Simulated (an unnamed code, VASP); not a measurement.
## BaMn2As2 in two plane-wave programs

Wanted: the spread between two codes on one cell, functional and k mesh. The cell is taken from a series of runs on this material, whose earlier steps may have relaxed, scaled, displaced or heated it; both programs get it as it stands.

Calculated with the unnamed code; plane waves, with VASP 6.6.1 beside it; PBEsol.

**1. Starting point**

It takes space group I4/mmm (No. 139, tetragonal). The conventional cell has a = 4.003 Å, b = 4.003 Å, c = 13.022 Å, α = 90.00°, β = 90.00°, γ = 90.00°. Nearest to Ba lie 8 As at 3.38 Å. Nearest to As lie 4 Mn at 2.45 Å and 4 Ba at 3.38 Å. Nearest to Mn lie 4 As at 2.45 Å. Farther neighbours are not listed.

Coordinates:

```cif
data_structure
_symmetry_space_group_name_H-M 'P 1'
_symmetry_Int_Tables_number 1
_cell_length_a 7.0996
_cell_length_b 7.0996
_cell_length_c 7.0996
_cell_angle_alpha 147.247
_cell_angle_beta 147.247
_cell_angle_gamma 46.998
_cell_volume 104.35
loop_
_atom_site_label
_atom_site_type_symbol
_atom_site_fract_x
_atom_site_fract_y
_atom_site_fract_z
_atom_site_occupancy
Ba1 Ba 0.00000 0.00000 0.00000 1
As2 As 0.35792 0.35792 0.00000 1
As3 As 0.64208 0.64208 0.00000 1
Mn4 Mn 0.25000 0.75000 0.50000 1
Mn5 Mn 0.75000 0.25000 0.50000 1
```

**2. The unnamed code: single point, PBEsol**

The unnamed code runs on its PAW soft_1 files.

With cell and atoms fixed, the geometry can't cause a difference; cores, projectors, grids and the points listed under the comparison can.

input.yaml reads:

```yaml
crystal:
  lattice:
    - [-2.0017144023, 2.0017144023, 6.5107694857]
    - [2.0017144023, -2.0017144023, 6.5107694857]
    - [2.0017144023, 2.0017144023, -6.5107694857]
  atoms:
    - { symbol: Ba, position: [0.0, 0.0, 0.0] }
    - { symbol: As, position: [0.35791654, 0.35791654, 0.0] }
    - { symbol: As, position: [0.64208346, 0.64208346, 0.0] }
    - { symbol: Mn, position: [0.25, 0.75, 0.5], spin: 4.0 }
    - { symbol: Mn, position: [0.75, 0.25, 0.5], spin: -4.0 }
magnetization:
  spin_polarized: true
kpoints:
  mp_grid: { grid: [8, 8, 8] }
scf:
  occupations: { method: gaussian, width: 0.02 }
hamiltonian:
  xc: pbesol
  pseudopotentials: { kind: paw, paw: { folder: soft_1 }, xc_functional: pbe }
output:
  optics:
    e_range: [0, 14]
    de: 0.025
    sigma: 0.1
    nscf_kmesh: { grid: [5, 5, 5] }
    kdotp_interpolation: "off"
    bands: { spectra_wanted_up_to: 14 }
```

Command:

```
dft run input.yaml --threads 4 --pin off --max-ram 8192MiB --backend cpu --events-out ev --progress --plain --runs-dir out
```

Numbers of over 12 decimals in the logs are rounded to 6 here.

What it wrote:

```text
basis.fft_grid_basis auto: the FFT boxes are laid along the combinations [[1, 0, 1], [0, 1, 1], [0, 0, 1]] of the cell's own vectors, 4.003, 4.003 and 7.100 Å long. The dense box has 27×27×48 points. Along the cell's own vectors, as sized, it would have 48×48×48, 3.16 times as many. Of the 8 symmetry operations that the crystal satisfies within crystal.symmetry.tolerance (time reversal apart; of a slab, those that ke [...]
Engine: dft, x86_64-unknown-linux-gnu
Pseudopotentials: kind: paw
Pseudopotential: Ba, paw, valence charge 10, recommended cutoff 420 eV (normal), soft_1/Ba.paw
Pseudopotential: As, paw, valence charge 15, recommended cutoff 420 eV (normal), soft_1/As.paw
Pseudopotential: Mn, paw, valence charge 15, recommended cutoff 420 eV (normal), soft_1/Mn.paw
Functional definition: PBEsol
  exchange = pbesol_x
  correlation = pbesol_c
Crystal: 5 atoms, lattice volume = 104.351 Å³
Basis set: ecut = 420 eV, 2041 PW (Γ), FFT grids on a1+a3, a2+a3, a3
Bands: 47, of which v1, the nominal top of the filled ones, is band 35 counted from 1 (34 counted from 0)
Symmetry: 8 space group operations
Space group: I-4m2 (ITA 119), of the structure as read, at distance tolerance 4.7e-5 Å
Magnetic group: BNS 139.538 (UNI 1198), of the structure as read, at distance tolerance 4.7e-5 Å
k-points: 59 of 512 (time reversal used)
Non-local potential: Ba, projectors of the file, l = 0: 3, l = 1: 2, l = 2: 2, l = 3: 2
Non-local potential: As, projectors of the file, l = 0: 2, l = 1: 2, l = 2: 3, l = 3: 1
Non-local potential: Mn, projectors of the file, l = 0: 3, l = 1: 2, l = 2: 3, l = 3: 1
PAW form: soft (Blöchl's): semilocal exchange-correlation on the pseudo side does not see the compensation charge
PAW frozen core: Ba, regenerated for the run's functional, and the local potential with it (the file was generated under x = pbe(κ = 0.804, μ = 0.219515), c = pbe(β = 0.066725))
PAW frozen core: As, regenerated for the run's functional, and the local potential with it (the file was generated under x = pbe(κ = 0.804, μ = 0.219515), c = pbe(β = 0.066725))
PAW frozen core: Mn, regenerated for the run's functional, and the local potential with it (the file was generated under x = pbe(κ = 0.804, μ = 0.219515), c = pbe(β = 0.066725))
PAW one-centre angular grid: Ba, 194 points (default); XC on 64 Gauss nodes
PAW one-centre angular grid: As, 590 points (default); XC on 64 Gauss nodes
PAW one-centre angular grid: Mn, 590 points (default); XC on 64 Gauss nodes
Initial density: superposition of atomic densities (chi_scale 0.1, normalization cell, long waves kept (reshape's long-wave potential 0.02 eV rms))
Starting moments: Σ|m| = 8 μB on 2 of 5 sites
Starting magnetic order: antiferromagnet; an inversion exchanges its spin sublattices: spin-degenerate at every k-point
Initial wavefunctions: pseudopotential atomic-orbital guess
Functional: x = pbesol(κ = 0.804, μ = 0.123457), c = pbesol(β = 0.046)
SCF iter   1: F=—  HF=-23229.234165 eV  |F-HF|=—  |Δ(HF+E_count)|=         —  Δρ=3.01e-2 (↑3.01e-2 ↓3.01e-2)  dr2=2.86e0  dr2_m=5.29e-1  M=-0.000 μB ∫|m|=7.070 μB  β_m=0.30  ethr=3.10e-3  ⟨swp⟩=7.9  Hψ=24489  notcnv=0  defer=99
Mixer restart at iter 1: flushing history
preconditioner: auto → Kerker (q_TF=auto, 2.553 Å⁻¹)  [metal: Δε(μ)=0.000 eV  Ē_g=8.678 eV  σ=0.020 eV  W_gap=0.01  n_scr=32 (ndim 8)  ℏωp=20.6 eV  f_vac=0.000  D(μ)=3.36/eV (n_scr^D=24)]
spin=Collinear: Kerker preconditioning applied to the charge; magnetization (m = ρ↑ − ρ↓) channel mixes plain (no charge-response kernel on spin).
SCF iter   2: F=—  HF=-23229.104353 eV  |F-HF|=—  |Δ(HF+E_count)|=   1.30e-1  Δρ=2.09e-2 (↑2.09e-2 ↓2.09e-2)  dr2=1.53e0  dr2_m=1.99e-1  M=-0.000 μB ∫|m|=7.150 μB  β_m=0.61  ethr=3.10e-3  ⟨swp⟩=2.0  Hψ=7116  notcnv=0  defer=692
preconditioner: auto → Resta (q_TF=auto, 2.553 Å⁻¹)  ε∞=6.6  [insulator: Δε(μ)=0.029 eV  Ē_g=8.728 eV  σ=0.020 eV  W_gap=0.69  n_scr=32 (ndim 8)  ℏωp=20.6 eV  f_vac=0.000  D(μ)=1.21/eV (n_scr^D=2)  ε∞_Penn≈6.6]
spin=Collinear: Resta preconditioning applied to the charge; magnetization (m = ρ↑ − ρ↓) channel mixes plain (no charge-response kernel on spin).
SCF iter   3: F=—  HF=-23229.577593 eV  |F-HF|=—  |Δ(HF+E_count)|=   4.73e-1  Δρ=1.17e-2 (↑1.17e-2 ↓1.17e-2)  dr2=1.13e-1  dr2_m=9.83e-2  M=0.000 μB ∫|m|=6.987 μB  β_m=0.58  ethr=2.18e-3  ⟨swp⟩=3.9  Hψ=10961  notcnv=0  defer=698
SCF iter   4: F=—  HF=-23229.501674 eV  |F-HF|=—  |Δ(HF+E_count)|=   7.59e-2  Δρ=2.88e-3 (↑2.88e-3 ↓2.88e-3)  dr2=3.55e-2  dr2_m=3.72e-3  M=0.000 μB ∫|m|=7.017 μB  β_m=0.70  ethr=1.61e-4  ⟨swp⟩=3.1  Hψ=11409  notcnv=0  defer=696
SCF iter   5: F=—  HF=-23229.490709 eV  |F-HF|=—  |Δ(HF+E_count)|=   1.10e-2  Δρ=2.76e-3 (↑2.76e-3 ↓2.76e-3)  dr2=2.76e-2  dr2_m=1.24e-4  M=0.000 μB ∫|m|=7.006 μB  β_m=0.62  ethr=5.07e-5  ⟨swp⟩=3.0  Hψ=11236  notcnv=0  defer=696
SCF iter   6: F=—  HF=-23229.496670 eV  |F-HF|=—  |Δ(HF+E_count)|=   5.96e-3  Δρ=1.17e-3 (↑1.17e-3 ↓1.17e-3)  dr2=5.44e-3  dr2_m=1.83e-5  M=-0.000 μB ∫|m|=7.021 μB  β_m=0.81  ethr=3.95e-5  ⟨swp⟩=3.1  Hψ=8423  notcnv=0  defer=694
SCF iter   7: F=—  HF=-23229.498123 eV  |F-HF|=—  |Δ(HF+E_count)|=   1.45e-3  Δρ=2.81e-4 (↑2.81e-4 ↓2.81e-4)  dr2=3.28e-4  dr2_m=1.16e-5  M=0.000 μB ∫|m|=7.034 μB  β_m=0.75  ethr=7.77e-6  ⟨swp⟩=2.1  Hψ=7722  notcnv=0  defer=694
SCF iter   8: F=—  HF=-23229.498080 eV  |F-HF|=—  |Δ(HF+E_count)|=   4.34e-5  Δρ=1.12e-4 (↑1.12e-4 ↓1.11e-4)  dr2=4.29e-5  dr2_m=3.19e-6  M=-0.000 μB ∫|m|=7.032 μB  β_m=0.88  ethr=4.68e-7  ⟨swp⟩=2.0  Hψ=8918  notcnv=0  defer=694
SCF iter   9: F=—  HF=-23229.498085 eV  |F-HF|=—  |Δ(HF+E_count)|=   4.97e-6  Δρ=1.74e-5 (↑1.74e-5 ↓1.12e-5)  dr2=6.11e-7  dr2_m=7.09e-8  M=0.000 μB ∫|m|=7.031 μB  β_m=0.93  ethr=6.13e-8  ⟨swp⟩=2.0  Hψ=6839  notcnv=0  defer=694
SCF iter  10: F=—  HF=-23229.498085 eV  |F-HF|=—  |Δ(HF+E_count)|=   9.70e-8  Δρ=1.27e-5 (↑1.06e-5 ↓1.27e-5)  dr2=4.50e-7  dr2_m=1.30e-8  M=-0.000 μB ∫|m|=7.031 μB  β_m=0.73  ethr=8.73e-10  ⟨swp⟩=2.0  Hψ=9278  notcnv=0  defer=694
SCF iter  11: F=—  HF=-23229.498085 eV  |F-HF|=—  |Δ(HF+E_count)|=   4.43e-8  Δρ=3.87e-6 (↑3.87e-6 ↓3.36e-6)  dr2=4.00e-8  dr2_m=1.25e-9  M=0.000 μB ∫|m|=7.031 μB  β_m=0.69  ethr=6.43e-10  ⟨swp⟩=2.0  Hψ=9263  notcnv=0  defer=694
SCF iter  12: F=—  HF=-23229.498085 eV  |F-HF|=—  |Δ(HF+E_count)|=   2.50e-9  Δρ=7.84e-7 (↑7.58e-7 ↓7.84e-7)  dr2=1.79e-9  dr2_m=6.69e-11  M=0.000 μB ∫|m|=7.031 μB  β_m=0.84  ethr=5.71e-11  ⟨swp⟩=2.0  Hψ=6543  notcnv=0  defer=694
SCF iter  13: F=—  HF=-23229.498085 eV  |F-HF|=—  |Δ(HF+E_count)|=  2.91e-10  Δρ=2.51e-7 (↑2.51e-7 ↓2.16e-7)  dr2=2.88e-10  dr2_m=1.18e-12  M=0.000 μB ∫|m|=7.031 μB  β_m=0.92  ethr=2.55e-12  ⟨swp⟩=2.6  Hψ=8751  notcnv=0  defer=694
SCF iter  14: F=—  HF=-23229.498085 eV  |F-HF|=—  |Δ(HF+E_count)|=  2.91e-11  Δρ=1.25e-7 (↑7.66e-8 ↓1.25e-7)  dr2=4.85e-11  dr2_m=9.12e-13  M=0.000 μB ∫|m|=7.031 μB  β_m=0.91  ethr=1.00e-12  ⟨swp⟩=2.4  Hψ=7315  notcnv=0  defer=694
SCF iter  15: F=—  HF=-23229.498085 eV  |F-HF|=—  |Δ(HF+E_count)|=  1.46e-11  Δρ=5.16e-8 (↑4.89e-8 ↓5.16e-8)  dr2=1.20e-11  dr2_m=3.62e-14  M=0.000 μB ∫|m|=7.031 μB  β_m=0.96  ethr=1.00e-12  ⟨swp⟩=1.0  Hψ=5546  notcnv=0  defer=694
SCF iter  16: F=—  HF=-23229.498085 eV  |F-HF|=—  |Δ(HF+E_count)|=  3.64e-12  Δρ=3.31e-8 (↑3.31e-8 ↓1.62e-8)  dr2=1.77e-12  dr2_m=1.65e-13  M=-0.000 μB ∫|m|=7.031 μB  β_m=0.83  ethr=1.00e-12  ⟨swp⟩=1.0  Hψ=5546  notcnv=0  defer=694
SCF iter  17: F=-23229.498085 eV  HF=-23229.498085 eV  |F-HF|=1.09e-11  |Δ(HF+E_count)|=    0.00e0  Δρ=3.70e-8 (↑3.70e-8 ↓3.36e-8)  dr2=6.14e-12  dr2_m=1.19e-14  M=-0.000 μB ∫|m|=7.031 μB  ethr=1.00e-12  ⟨swp⟩=10.2  Hψ=22741  notcnv=0
SCF 1 converged in 17 iterations: F = -23229.498085 eV  dr2 = 6.14e-12
  greatest PAW one-centre occupation: 1.000 electrons in one spin orbital (limit 2), on the Mn atom at site 3 (counted from 0), in its partial waves of l = 1
NSCF: frozen V_eff on 18 k-points
WARN: output.optics: on 7 of the rows wanted, those up to 14.000 eV, the energy-loss function is not bounded in the bands left out, and is left empty along some axis. In full: what the bands over the 75 summed would add to eps1, eps2 and the energy-loss function is held between a lower and an upper bound (10 Lanczos steps). eps1, eps2 and their loss function (loss_summed_bands) are given on every row as the summed ba [...]
SCF converged after 17 iterations
Magnetization: -0.0000 μB (35.0000 up, 35.0000 down)
Absolute magnetization: 7.0351 μB (∫|ρ↑−ρ↓|, with the PAW one-centre terms)
Spin contamination: 3.3017 ħ² per cell (⟨S²⟩ above its minimum at these occupations)
Per-site moments (μB) at R_I (Å): [(-1.0309835240045567e-8, 1.395004), (-4.782973330231323e-8, 1.008861), (-4.782973315588655e-8, 1.008861), (3.074995, 1.008861), (-3.074995, 1.008861)]
Free energy (F): -23229.498085 eV
Harris-Foulkes:  -23229.498085 eV  (|F-HF|=1.09e-11)
Internal energy: -23229.498024 eV  (E = F + TS)
E sigma→0 (E₀):  -23229.498054 eV
Entropy (-TS):   -0.000061 eV (-0.012 meV/atom)
Fermi energy:    12.076538 eV
--- Per-component energies (eV) ---
  E_band       = -990.306728
  E_kinetic    = 993.589985
  E_local      = -10866.825344  (includes V_loc(G=0)·N_el)
  E_nonlocal   = 236.928557
  E_hartree    = 5087.880420
  E_xc         = -554.609630
  E_vxc        = -555.779172  (∫ρ·V_xc dr)
  E_paw        = -11652.487498  (= ΣΔE_a)
  E_vpaw       = -973.981783  (= ΣTr[D̂ρ^β])
  E_aug_tail   = 0.000178  (compensation charges beyond the density's cutoff)
  E_ewald      = -6476.398291
  E_core_change = 2.423599  (= ΣΔE_core)
  E_smearing   = -0.000061  (= −TS)
  E_closure    = -0.000000  (closes the sum)
  Σ components = -23229.498085   (vs F -23229.498085, Δ=0.00e0)
--- Band table (eV; the first three rows and the last of 118) ---
  k-point 0 ↑: bands = [... 31 lower, 9.8678, 11.9284, 11.9284, 12.1179, 12.2503, 12.2821, 13.3674, 14.1280, ... 8 higher]
  k-point 1 ↑: bands = [... 31 lower, 9.9747, 11.3541, 11.5168, 11.9961, 12.3655, 12.6672, 13.3592, 13.8128, ... 8 higher]
  k-point 2 ↑: bands = [... 31 lower, 9.9383, 10.6343, 11.0220, 11.7617, 12.2511, 12.9015, 13.3132, 13.5695, ... 8 higher]
  k-point 58 ↓: bands = [... 31 lower, 10.3049, 10.6804, 12.0097, 12.0097, 12.1545, 12.3208, 13.3693, 13.5391, ... 8 higher]
```

Elapsed: 93 s, on 4 threads of Intel Xeon at 2.50GHz (Skylake/Cascade Lake), shared host; peak memory 0.77 GiB.

(Continued in part 2 of 2.)

[Lines on the potential files, build, host, timing and source positions are cut from VASP's logs without a mark.]

[Logs are printed without paths, hosts, clocks, repeated set-up lines and the standing remarks that a program may print on its own settings, such as how far it seeks lower states.]

[Hosts, paths, dates, database ids (printed as entryN), source tags and the programs' standing remarks are cut or masked in the printed files.]

[VASP runs that did not converge can be left out without a line of their own.]
